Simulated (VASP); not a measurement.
# Cs2NaYBr6 (Fm-3m) in VASP: further runs, part 2 of 2

VASP 6.6.1. The steps go on from the part before.

## Step 3: Single point, r2SCAN

This run uses another cell than the first one, of 38.55 Å³/atom.

Input file POSCAR:

```
Cs2NaYBr6
1.0
    0.0000000000      5.7765219500      5.7765219500
    5.7765219500      0.0000000000      5.7765219500
    5.7765219500      5.7765219500      0.0000000000
Cs Na Y Br
2 1 1 6
Direct
    0.2500000000      0.2500000000      0.2500000000
    0.7500000000      0.7500000000      0.7500000000
    0.5000000000      0.5000000000      0.5000000000
    0.0000000000      0.0000000000      0.0000000000
    0.7573798796      0.2426201204      0.2426201204
    0.2426201204      0.7573798796      0.2426201204
    0.2426201204      0.7573798796      0.7573798796
    0.7573798796      0.2426201204      0.7573798796
    0.2426201204      0.2426201204      0.7573798796
    0.7573798796      0.7573798796      0.2426201204
```

Input file INCAR.step1:

```
  ALGO = Normal
  EDIFF = 1E-4
  ENCUT = 520
  GGA = PE
  ISMEAR = -1
  LASPH = True
  LCHARG = False
  LREAL = False
  LWAVE = True
  NBANDS = 50
  NELM = 80
  PREC = Accurate
  SIGMA = 0.02
```

Input file INCAR.step2:

```
  ALGO = Normal
  EDIFF = 1E-6
  ENCUT = 520
  ISIF = 2
  ISMEAR = -1
  ISTART = 1
  LASPH = True
  LCHARG = False
  LMIXTAU = True
  LREAL = False
  LWAVE = False
  METAGGA = R2SCAN
  NBANDS = 50
  NELM = 80
  PREC = Accurate
  SIGMA = 0.02
```

Input file KPOINTS:

```
k-points
0
Gamma
  4 4 4
```

Potentials or basis: VASP PAW PBE potentials, release 64 (Cs_sv, Na_pv, Y_sv, Br).

The run is started by

```console
$ cat potpaw_PBE.64/Cs_sv/POTCAR potpaw_PBE.64/Na_pv/POTCAR potpaw_PBE.64/Y_sv/POTCAR potpaw_PBE.64/Br/POTCAR > POTCAR
$ cp INCAR.step1 INCAR
$ mpirun -np 1 vasp_std > vasp.out
$ cp INCAR.step2 INCAR
$ mpirun -np 1 vasp_std > vasp.out
```

OUTCAR:

```text
EDIFF = 1E-6
   ENCUT = 520
   ISIF = 2
   ISMEAR = -1
   ISTART = 1
   LASPH = True
   LREAL = False
   METAGGA = R2SCAN
   NELM = 80
   PREC = Accurate

 ion  position               nearest neighbor table
   1  0.250  0.250  0.250-
   2  0.750  0.750  0.750-
   3  0.500  0.500  0.500-
   4  0.000  0.000  0.000-   5 2.80   6 2.80   7 2.80   8 2.80   9 2.80  10 2.80
   5  0.757  0.243  0.243-   4 2.80
   6  0.243  0.757  0.243-   4 2.80
   7  0.243  0.757  0.757-   4 2.80
   8  0.757  0.243  0.757-   4 2.80
   9  0.243  0.243  0.757-   4 2.80
  10  0.757  0.757  0.243-   4 2.80

  LATTYP: Found a face centered cubic cell.
 ALAT       =    11.5530439000

  Lattice vectors:

 A1 = (   0.0000000000,   5.7765219500,   5.7765219500)
 A2 = (   5.7765219500,   0.0000000000,   5.7765219500)
 A3 = (   5.7765219500,   5.7765219500,   0.0000000000)

Analysis of symmetry for initial positions (statically):
=====================================================================
 Subroutine PRICEL returns:
 Original cell was already a primitive cell.

 Routine SETGRP: Setting up the symmetry group for a
 face centered cubic supercell.

 Subroutine GETGRP returns: Found 48 space group operations
 (whereof 48 operations were pure point group operations)
 out of a pool of 48 trial point group operations.

The static configuration has the point symmetry O_h .

Analysis of symmetry for dynamics (positions and initial velocities):
=====================================================================
 Subroutine PRICEL returns:
 Original cell was already a primitive cell.

 Routine SETGRP: Setting up the symmetry group for a
 face centered cubic supercell.

[... 125 lines left out ...]
  Fermi-wavevector in a.u.,A,eV,Ry     =   0.961088  1.816193 12.567574  0.923691
  Thomas-Fermi vector in A             =   2.090430
   LORBIT       =      0    0 simple, 1 ext, 2 COOP (PROOUT), +10 PAW based schemes
   METAGGA = R2SCAN    functional components
   LHFCALC =     F    Hartree Fock is set to
   AEXX    =    0.0000 exact exchange contribution
   IVDW    =     0    specifies the selected vdW correction
   LEPSILON=     F    determine dielectric tensor
   LRPA    =     F    only Hartree local field effects (RPA)
 non-spin polarized calculation
  energy-cutoff  :      520.00
  volume of cell :      385.50
 maximum number of plane-waves:     10446
 NGX is ok and might be reduce to    64
   NGX = 31   NGY = 31   NGZ = 31

 number of electron      77.9999996 magnetization

 Free energy of the ion-electron system (eV)
  ---------------------------------------------------
  ext. energy  EPLUGINS =         0.00000000
  ---------------------------------------------------
  free energy    TOTEN  =      -174.51567820 eV

  energy without entropy =     -174.51567820  energy(sigma->0) =     -174.51567820

 E-fermi :  -0.7721     XC(G=0):  -7.9159

 val. band max:       -1.3061574984   @ k =   0.0000   0.0000   0.0000
 cond. band min:       3.4513892898   @ k =   0.0000   0.0000   0.0000
 fundamental gap:      4.7575467882
 Fermi energy:        -0.7721377417

 k-point     1 :       0.0000    0.0000    0.0000
  band No.  band energies     occupation
      1     -44.0232      2.00000
      2     -24.0614      2.00000
      3     -24.0610      2.00000
      4     -24.0610      2.00000
      5     -23.3518      2.00000
      6     -23.3518      2.00000
[... 413 lines left out ...]
     49       6.3740      0.00000
     50       6.4220      0.00000

------------------------ aborting loop because EDIFF is reached ----------------------------------------

  FORCE on cell =-STRESS in cart. coord.  units (eV):
  Direction    XX          YY          ZZ          XY          YZ          ZX
  --------------------------------------------------------------------------------------
  -------------------------------------------------------------------------------------
  Total       -2.1600511     -2.1600511     -2.1600511     -0.0000000     -0.0000000      0.0000000
  in kB       -8.9772915     -8.9772915     -8.9772915     -0.0000000     -0.0000000      0.0000000
  external PRESSURE =      -8.9772915 kB  Pullay stress =       0.0000000 kB

 VOLUME and BASIS-vectors are now :
 -----------------------------------------------------------------------------
  energy-cutoff  :      520.00
  volume of cell :      385.50
      direct lattice vectors                 reciprocal lattice vectors
     0.000000000  5.776521950  5.776521950    -0.086557275  0.086557275  0.086557275
     5.776521950  0.000000000  5.776521950     0.086557275 -0.086557275  0.086557275
     5.776521950  5.776521950  0.000000000     0.086557275  0.086557275 -0.086557275

 POSITION                                       TOTAL-FORCE (eV/Angst)
 -----------------------------------------------------------------------------------
      2.88826      2.88826      2.88826         0.000000      0.000000      0.000000
      8.66478      8.66478      8.66478         0.000000     -0.000000     -0.000000
      5.77652      5.77652      5.77652         0.000000     -0.000000      0.000000
      0.00000      0.00000      0.00000         0.000000     -0.000000      0.000000
      2.80300      5.77652      5.77652         0.002122     -0.000000      0.000000
      5.77652      2.80300      5.77652         0.000000      0.002122      0.000000
      8.75004      5.77652      5.77652        -0.002122     -0.000000      0.000000
      5.77652      8.75004      5.77652         0.000000     -0.002122      0.000000
      5.77652      5.77652      2.80300         0.000000     -0.000000      0.002122
      5.77652      5.77652      8.75004         0.000000     -0.000000     -0.002122
 -----------------------------------------------------------------------------------
    total drift:                                0.000000      0.000000     -0.000000

  FREE ENERGIE OF THE ION-ELECTRON SYSTEM (eV)
  ---------------------------------------------------
  free  energy   TOTEN  =      -174.5156782029 eV

  energy  without entropy=     -174.5156782029  energy(sigma->0) =     -174.51567820
```

It took 19 min on 1 thread of Intel Xeon Platinum 8488C (Sapphire Rapids), shared host; peak memory 0.76 GiB.

What came out:

- Free energy: -174.5157 eV
- Pressure: -0.9 GPa
- Band gap on the k mesh: 4.76 eV

Forces in eV/Å, atoms in the order of the input:
```
Cs   0.000  0.000  0.000
Cs   0.000  0.000  0.000
Na   0.000  0.000  0.000
Y    0.000  0.000  0.000
Br   0.002  0.000  0.000
Br   0.000  0.002  0.000
Br  -0.002  0.000  0.000
Br   0.000 -0.002  0.000
Br   0.000  0.000  0.002
Br   0.000  0.000 -0.002
```

Caveat: the PAW data sets were made with another functional, which shifts forces and pressure a little; spin-orbit coupling is left out, which moves the levels of the heavy elements.
